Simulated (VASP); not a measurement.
# NaAu2 (Fd-3m) in VASP: further runs

The runs below take NaAu2 through single point, with r2SCAN.

Program: VASP 6.6.1. These are calculated values, not measurements. Logs are shortened: lines on timing, memory, paths and dates and some standing lists are left out, and cuts for length are marked.

### Step 1. The cell of the first run

The structure is cubic, space group Fd-3m (No. 227). Conventional cell: a = 7.690 Å, b = 7.690 Å, c = 7.690 Å, α = 90.00°, β = 90.00°, γ = 90.00°. Na (site symmetry -43m) has 12 Au at 3.19 Å and 4 Na at 3.33 Å within 4.2 Å. Within 3.6 Å of Au (site symmetry -3m) lie 6 Au at 2.72 Å and 6 Na at 3.19 Å.

### Step 2. Single point, r2SCAN (18.95 Å³/atom)

Contents of POSCAR:

```
NaAu2
1.0
    0.0000000000      3.8452334127      3.8452334127
    3.8452334127      0.0000000000      3.8452334127
    3.8452334127      3.8452334127      0.0000000000
Na Au
2 4
Direct
    0.5000000000      0.5000000000      0.5000000000
    0.7500000000      0.7500000000      0.7500000000
    0.1250000000      0.1250000000      0.1250000000
    0.6250000000      0.1250000000      0.1250000000
    0.1250000000      0.1250000000      0.6250000000
    0.1250000000      0.6250000000      0.1250000000
```

Contents of INCAR.step1:

```
  PREC = Accurate
  ENCUT = 520
  ISMEAR = 0
  SIGMA = 0.1
  LREAL = False
  LASPH = True
  NELM = 100
  NBANDS = 38
  GGA = PE
  ALGO = Normal
  EDIFF = 1E-4
  LWAVE = True
  LCHARG = False
```

Contents of INCAR.step2:

```
  PREC = Accurate
  ENCUT = 520
  EDIFF = 1E-6
  ISMEAR = 0
  SIGMA = 0.1
  LREAL = False
  LASPH = True
  NELM = 100
  ALGO = Normal
  ISIF = 2
  LWAVE = False
  LCHARG = False
  METAGGA = R2SCAN
  LMIXTAU = True
  NBANDS = 38
  ISTART = 1
```

Contents of KPOINTS:

```
regular mesh
0
Gamma
  8 8 8
```

Potentials or basis: VASP PAW PBE potentials, release 64 (Na_pv, Au).

Command:

```
$ cat potpaw_PBE.64/Na_pv/POTCAR potpaw_PBE.64/Au/POTCAR > POTCAR
$ cp INCAR.step1 INCAR
$ mpirun -np 1 vasp_std > vasp.out
$ cp INCAR.step2 INCAR
$ mpirun -np 1 vasp_std > vasp.out
```

OUTCAR:

```text
PREC = Accurate
   ENCUT = 520
   EDIFF = 1E-6
   ISMEAR = 0
   LREAL = False
   LASPH = True
   NELM = 100
   ISIF = 2
   METAGGA = R2SCAN
   ISTART = 1

 ion  position               nearest neighbor table
   1  0.500  0.500  0.500-   3 3.19   5 3.19   6 3.19   3 3.19   4 3.19   5 3.19   3 3.19   4 3.19
                             6 3.19   4 3.19   5 3.19   6 3.19
   2  0.750  0.750  0.750-   4 3.19   5 3.19   6 3.19   3 3.19   4 3.19   6 3.19   3 3.19   4 3.19
                             5 3.19   3 3.19   5 3.19   6 3.19
   3  0.125  0.125  0.125-   4 2.72   5 2.72   6 2.72   5 2.72   6 2.72   4 2.72   1 3.19   2 3.19
                             1 3.19   2 3.19   1 3.19   2 3.19
   4  0.625  0.125  0.125-   3 2.72   5 2.72   6 2.72   3 2.72   5 2.72   6 2.72   2 3.19   1 3.19
                             1 3.19   2 3.19   2 3.19   1 3.19
   5  0.125  0.125  0.625-   3 2.72   3 2.72   4 2.72   6 2.72   6 2.72   4 2.72   1 3.19   2 3.19
                             1 3.19   2 3.19   1 3.19   2 3.19
   6  0.125  0.625  0.125-   3 2.72   5 2.72   3 2.72   4 2.72   5 2.72   4 2.72   2 3.19   1 3.19
                             2 3.19   2 3.19   1 3.19   1 3.19

  LATTYP: Found a face centered cubic cell.
 ALAT       =     7.6904668254

  Lattice vectors:

 A1 = (   0.0000000000,   3.8452334127,   3.8452334127)
 A2 = (   3.8452334127,   0.0000000000,   3.8452334127)
 A3 = (   3.8452334127,   3.8452334127,   0.0000000000)

Analysis of symmetry for initial positions (statically):
=====================================================================
 Subroutine PRICEL returns:
 Original cell was already a primitive cell.

 Routine SETGRP: Setting up the symmetry group for a
 face centered cubic supercell.

 Subroutine GETGRP returns: Found 48 space group operations
 (whereof 24 operations were pure point group operations)
 out of a pool of 48 trial point group operations.

The static configuration has the point symmetry T_d .
 The point group associated with its full space group is O_h .

Analysis of symmetry for dynamics (positions and initial velocities):
=====================================================================
 Subroutine PRICEL returns:
 Original cell was already a primitive cell.

 Routine SETGRP: Setting up the symmetry group for a
 face centered cubic supercell.

 Subroutine GETGRP returns: Found 48 space group operations
 (whereof 24 operations were pure point group operations)
 out of a pool of 48 trial point group operations.

The dynamic configuration has the point symmetry T_d .
 The point group associated with its full space group is O_h .

 Subroutine INISYM returns: Found 48 space group operations
 (whereof 24 operations are pure point group operations),
 and found     1 'primitive' translations

----------------------------------------------------------------------------------------

                                     Primitive cell

  volume of cell :     113.7099

  direct lattice vectors                    reciprocal lattice vectors
     0.000000000  3.845233413  3.845233413    -0.130031118  0.130031118  0.130031118
     3.845233413  0.000000000  3.845233413     0.130031118 -0.130031118  0.130031118
     3.845233413  3.845233413  0.000000000     0.130031118  0.130031118 -0.130031118

  length of vectors
     5.437981243  5.437981243  5.437981243     0.225220503  0.225220503  0.225220503

  position of ions in fractional coordinates (direct lattice)
     0.500000000  0.500000000  0.500000000
     0.750000000  0.750000000  0.750000000
     0.125000000  0.125000000  0.125000000
     0.625000000  0.125000000  0.125000000
     0.125000000  0.125000000  0.625000000
     0.125000000  0.625000000  0.125000000

  ion indices of the primitive-cell ions
   primitive index   ion index
                 1           1
                 2           2
                 3           3
                 4           4
                 5           5
                 6           6

----------------------------------------------------------------------------------------

 KPOINTS: regular mesh

Automatic generation of k-mesh.
 Grid dimensions read from file:
 generate k-points for:    8    8    8

 Generating k-lattice:

  Cartesian coordinates                     Fractional coordinates (reciprocal lattice)
    -0.016253890  0.016253890  0.016253890     0.125000000  0.000000000  0.000000000
     0.016253890 -0.016253890  0.016253890     0.000000000  0.125000000  0.000000000
     0.016253890  0.016253890 -0.016253890     0.000000000  0.000000000  0.125000000

  Length of vectors
     0.028152563  0.028152563  0.028152563

  Shift w.r.t. Gamma in fractional coordinates (k-lattice)
     0.000000000  0.000000000  0.000000000

 Subroutine IBZKPT returns following result:
 ===========================================

 Found     29 irreducible k-points:

 Following reciprocal coordinates:
            Coordinates               Weight
  0.000000  0.000000  0.000000      1.000000
  0.125000  0.000000  0.000000      8.000000
  0.250000  0.000000  0.000000      8.000000
  0.375000  0.000000  0.000000      8.000000
  0.500000  0.000000  0.000000      4.000000
  0.125000  0.125000  0.000000      6.000000
[... 16 lines left out ...]
  0.500000  0.250000  0.125000     48.000000
 -0.375000  0.250000  0.125000     24.000000
 [... further k-points ...]
   k-points           NKPTS =     29   k-points in BZ     NKDIM =     29   number of bands    NBANDS=     38
   number of dos      NEDOS =    301   number of ions     NIONS =      6
   total plane-waves  NPLWV =  64000
   dimension x,y,z NGX =    40 NGY =   40 NGZ =   40
   dimension x,y,z NGXF=    80 NGYF=   80 NGZF=   80
   ions per type =               2   4
   NGX,Y,Z   is equivalent  to a cutoff of  12.23, 12.23, 12.23 a.u.
   NGXF,Y,Z  is equivalent  to a cutoff of  24.46, 24.46, 24.46 a.u.
 SYSTEM =  unknown system
   PREC   = accura    normal or accurate (medium, high low for compatibility)
   ISTART =      1    job   : 0-new  1-cont  2-samecut
   ICHARG =      0    charge: 1-file 2-atom 10-const
   ISPIN  =      1    spin polarized calculation?
   LNONCOLLINEAR =      F non collinear calculations
   LSORBIT =      F    spin-orbit coupling
   LASPH  =      T    aspherical Exc in radial PAW
   ENCUT  =  520.0 eV  38.22 Ry    6.18 a.u.  10.11 10.11 10.11*2*pi/ulx,y,z
   NELM   =    100;   NELMIN=  2; NELMDL=  0     # of ELM steps
   EDIFF  = 0.1E-05   stopping-criterion for ELM
   LREAL  =      F    real-space projection
[... 7 lines left out ...]
   TEBEG  =    0.0;   TEEND  =   0.0 temperature during run
   PSTRESS=    0.0 pullay stress
   NELECT =      58.0000    total number of electrons
   NUPDOWN=      -1.0000    fix difference up-down
   EMIN   =  10.00;   EMAX   =-10.00  energy-range for DOS
   EFERMI =   0.00;   METHOD = LEGACY
   ISMEAR =     0;   SIGMA  =   0.10  broadening in eV -4-tet -1-fermi 0-gaus
   EFERMI_NEDOS =   21; number of points for ismear=-14 and -15
   IALGO  =     38    algorithm
   IMIX   =      4    mixing-type and parameters
     AMIX     =   0.40;   BMIX     =  1.00
     AMIX_MAG =   1.60;   BMIX_MAG =  1.00
  volume/ion in A,a.u.               =      18.95       127.89
  Fermi-wavevector in a.u.,A,eV,Ry     =   1.308031  2.471821 23.278831  1.710946
  Thomas-Fermi vector in A             =   2.438726
   LORBIT       =      0    0 simple, 1 ext, 2 COOP (PROOUT), +10 PAW based schemes
   METAGGA = R2SCAN    functional components
   LHFCALC =     F    Hartree Fock is set to
   AEXX    =    0.0000 exact exchange contribution
   IVDW    =     0    specifies the selected vdW correction
   LEPSILON=     F    determine dielectric tensor
   LRPA    =     F    only Hartree local field effects (RPA)
 non-spin polarized calculation
 Gauss-broadening in eV      SIGMA  =   0.10
  energy-cutoff  :      520.00
  volume of cell :      113.71
 maximum number of plane-waves:      3119
   NGX = 21   NGY = 21   NGZ = 21

 number of electron      57.9999983 magnetization

 Free energy of the ion-electron system (eV)
  ---------------------------------------------------
  ext. energy  EPLUGINS =         0.00000000
  ---------------------------------------------------
  free energy    TOTEN  =      -211.75079610 eV

  energy without entropy =     -211.74144664  energy(sigma->0) =     -211.74612137

 E-fermi :   6.1008     XC(G=0): -11.5171

 val. band max:        6.0859703522   @ k =   0.5000   0.3750   0.1250
 cond. band min:       6.1064019317   @ k =  -0.1250   0.1250   0.0000
 fundamental gap:      0.0204315794
 Fermi energy:         6.1008448475

 k-point     1 :       0.0000    0.0000    0.0000
  band No.  band energies     occupation
      1     -19.0419      2.00000
      2     -19.0414      2.00000
      3     -19.0414      2.00000
      4     -19.0122      2.00000
      5     -19.0117      2.00000
      6     -19.0117      2.00000
[... 30 lines left out ...]
     37      12.5651      0.00000
     38      14.3234      0.00000

 k-point     2 :       0.1250    0.0000    0.0000
  band No.  band energies     occupation
      1     -19.0423      2.00000
      2     -19.0418      2.00000
      3     -19.0412      2.00000
      4     -19.0123      2.00000
      5     -19.0117      2.00000
      6     -19.0113      2.00000
[... 30 lines left out ...]
     37      12.9844      0.00000
     38      13.6494      0.00000

 k-point     3 :       0.2500    0.0000    0.0000
  band No.  band energies     occupation
      1     -19.0433      2.00000
      2     -19.0429      2.00000
      3     -19.0413      2.00000
      4     -19.0128      2.00000
      5     -19.0106      2.00000
      6     -19.0102      2.00000
[... 30 lines left out ...]
     37      13.2410      0.00000
[... 781 lines left out ...]
 k-point    23 :       0.5000    0.2500    0.1250
  band No.  band energies     occupation
      1     -19.0479      2.00000
      2     -19.0453      2.00000
      3     -19.0359      2.00000
      4     -19.0182      2.00000
      5     -19.0080      2.00000
      6     -19.0064      2.00000
[... 30 lines left out ...]
     37      13.8836      0.00000
     38      15.5893      0.00000

 k-point    24 :      -0.3750    0.2500    0.1250
  band No.  band energies     occupation
      1     -19.0486      2.00000
      2     -19.0458      2.00000
      3     -19.0353      2.00000
      4     -19.0187      2.00000
      5     -19.0076      2.00000
      6     -19.0059      2.00000
[... 30 lines left out ...]
     37      13.9219      0.00000
     38      15.2889      0.00000

 [... further k-points ...]

------------------------ aborting loop because EDIFF is reached ----------------------------------------

  FORCE on cell =-STRESS in cart. coord.  units (eV):
  Direction    XX          YY          ZZ          XY          YZ          ZX
  --------------------------------------------------------------------------------------
  -------------------------------------------------------------------------------------
  Total        4.3440417      4.3440417      4.3440417      0.0000000      0.0000000     -0.0000000
  in kB       61.2077548     61.2077548     61.2077548      0.0000000      0.0000000     -0.0000000
  external PRESSURE =      61.2077548 kB  Pullay stress =       0.0000000 kB

 VOLUME and BASIS-vectors are now :
 -----------------------------------------------------------------------------
  energy-cutoff  :      520.00
  volume of cell :      113.71
      direct lattice vectors                 reciprocal lattice vectors
     0.000000000  3.845233413  3.845233413    -0.130031118  0.130031118  0.130031118
     3.845233413  0.000000000  3.845233413     0.130031118 -0.130031118  0.130031118
     3.845233413  3.845233413  0.000000000     0.130031118  0.130031118 -0.130031118

 POSITION                                       TOTAL-FORCE (eV/Angst)
 -----------------------------------------------------------------------------------
      3.84523      3.84523      3.84523         0.000000     -0.000000     -0.000000
      5.76785      5.76785      5.76785        -0.000000     -0.000000      0.000000
      0.96131      0.96131      0.96131        -0.000000      0.000000      0.000000
      0.96131      2.88393      2.88393        -0.000000      0.000000      0.000000
      2.88393      2.88393      0.96131        -0.000000      0.000000      0.000000
      2.88393      0.96131      2.88393        -0.000000      0.000000      0.000000
 -----------------------------------------------------------------------------------
    total drift:                                0.000000     -0.000000      0.000000

  FREE ENERGIE OF THE ION-ELECTRON SYSTEM (eV)
  ---------------------------------------------------
  free  energy   TOTEN  =      -211.7507960983 eV

  energy  without entropy=     -211.7414466431  energy(sigma->0) =     -211.74612137
```

Run time: 12 min. Hardware: 1 thread of Oxide Virtual Turin-like, shared host; peak memory 0.27 GiB.

Results:

* Free energy: -211.7508 eV
* Pressure: 6.1 GPa
* Band gap on the k mesh: zero (bands 29 and 30 overlap by 2.07 eV)

Caveat: the cell stands under pressure; the PAW data sets were made with another functional, which shifts forces and pressure a little; spin-orbit coupling is left out, which moves the levels of the heavy elements.

### Step 3. Single point, r2SCAN (19.56 Å³/atom)

This run uses another cell than the first one, of 19.56 Å³/atom.

Edit POSCAR of step 2 so:

```diff
@@ -2,5 +2,5 @@
 1.0
-    0.0000000000      3.8452334127      3.8452334127
-    3.8452334127      0.0000000000      3.8452334127
-    3.8452334127      3.8452334127      0.0000000000
+    0.0000000000      3.8857125285      3.8857125285
+    3.8857125285      0.0000000000      3.8857125285
+    3.8857125285      3.8857125285      0.0000000000
 Na Au
```

Contents of INCAR.step1:

```
ALGO     = Normal         # electronic algorithm
EDIFF    = 1E-4           # SCF threshold, eV
ENCUT    = 520            # plane-wave cutoff, eV
GGA      = PE             # functional
ISMEAR   = 0              # smearing method
LASPH    = T              # aspherical terms in the spheres
LCHARG   = F              # write CHGCAR
LREAL    = F              # projectors in reciprocal space
LWAVE    = T              # write WAVECAR
NBANDS   = 38             # bands
NELM     = 100            # most SCF steps
PREC     = Accurate       # precision mode
SIGMA    = 0.1            # smearing width, eV
```

Contents of INCAR.step2:

```
ALGO     = Normal         # electronic algorithm
EDIFF    = 1E-6           # SCF threshold, eV
ENCUT    = 520            # plane-wave cutoff, eV
ISIF     = 2              # what is computed and relaxed
ISMEAR   = 0              # smearing method
ISTART   = 1            
LASPH    = T              # aspherical terms in the spheres
LCHARG   = T              # write CHGCAR
LELF     = T              # ELF
LMIXTAU  = T            
LREAL    = F              # projectors in reciprocal space
LVHAR    = T            
LWAVE    = F              # write WAVECAR
METAGGA  = R2SCAN         # meta-GGA
NBANDS   = 38             # bands
NELM     = 100            # most SCF steps
PREC     = Accurate       # precision mode
SIGMA    = 0.1            # smearing width, eV
```

Contents of KPOINTS:

```
k-points
0
Gamma
  8 8 8
```

Potentials or basis: VASP PAW PBE potentials, release 64 (Na_pv, Au).

Command:

```
$ cat potpaw_PBE.64/Na_pv/POTCAR potpaw_PBE.64/Au/POTCAR > POTCAR
$ cp INCAR.step1 INCAR
$ mpirun -np 1 vasp_std > vasp.out
$ cp INCAR.step2 INCAR
$ mpirun -np 1 vasp_std > vasp.out
```

Run time: 14 min. Hardware: 1 thread of Oxide Virtual Turin-like, shared host; peak memory 0.3 GiB.

Results (log left out):

```
Free energy            : -211.8512 eV
Pressure               : 2.8 GPa
Band gap on the k mesh : zero (bands 29 and 30 overlap by 2.12 eV)
```

Levels at points of the mesh, in eV from the Fermi level:
```tsv
k point	band 25	band 26	band 27	band 28	band 29	band 30	band 31	band 32	band 33	band 34
(0.00, 0.00, 0.00)	-1.47	-1.47	-1.47	0.23	1.13	1.13	1.13	3.37	3.37	4.04
(0.50, 0.00, 0.00)	-3.26	-3.13	-3.13	-1.47	0.68	2.00	2.00	2.37	2.37	6.24
(0.50, 0.50, 0.00)	-3.27	-3.27	-3.17	-3.17	0.71	0.71	1.02	1.02	7.81	7.81
```

Caveat: the PAW data sets were made with another functional, which shifts forces and pressure a little; spin-orbit coupling is left out, which moves the levels of the heavy elements.

(Continued in part 2 of 2.)

The gap in the log of VASP goes by the Fermi energy; the results here count the filled bands.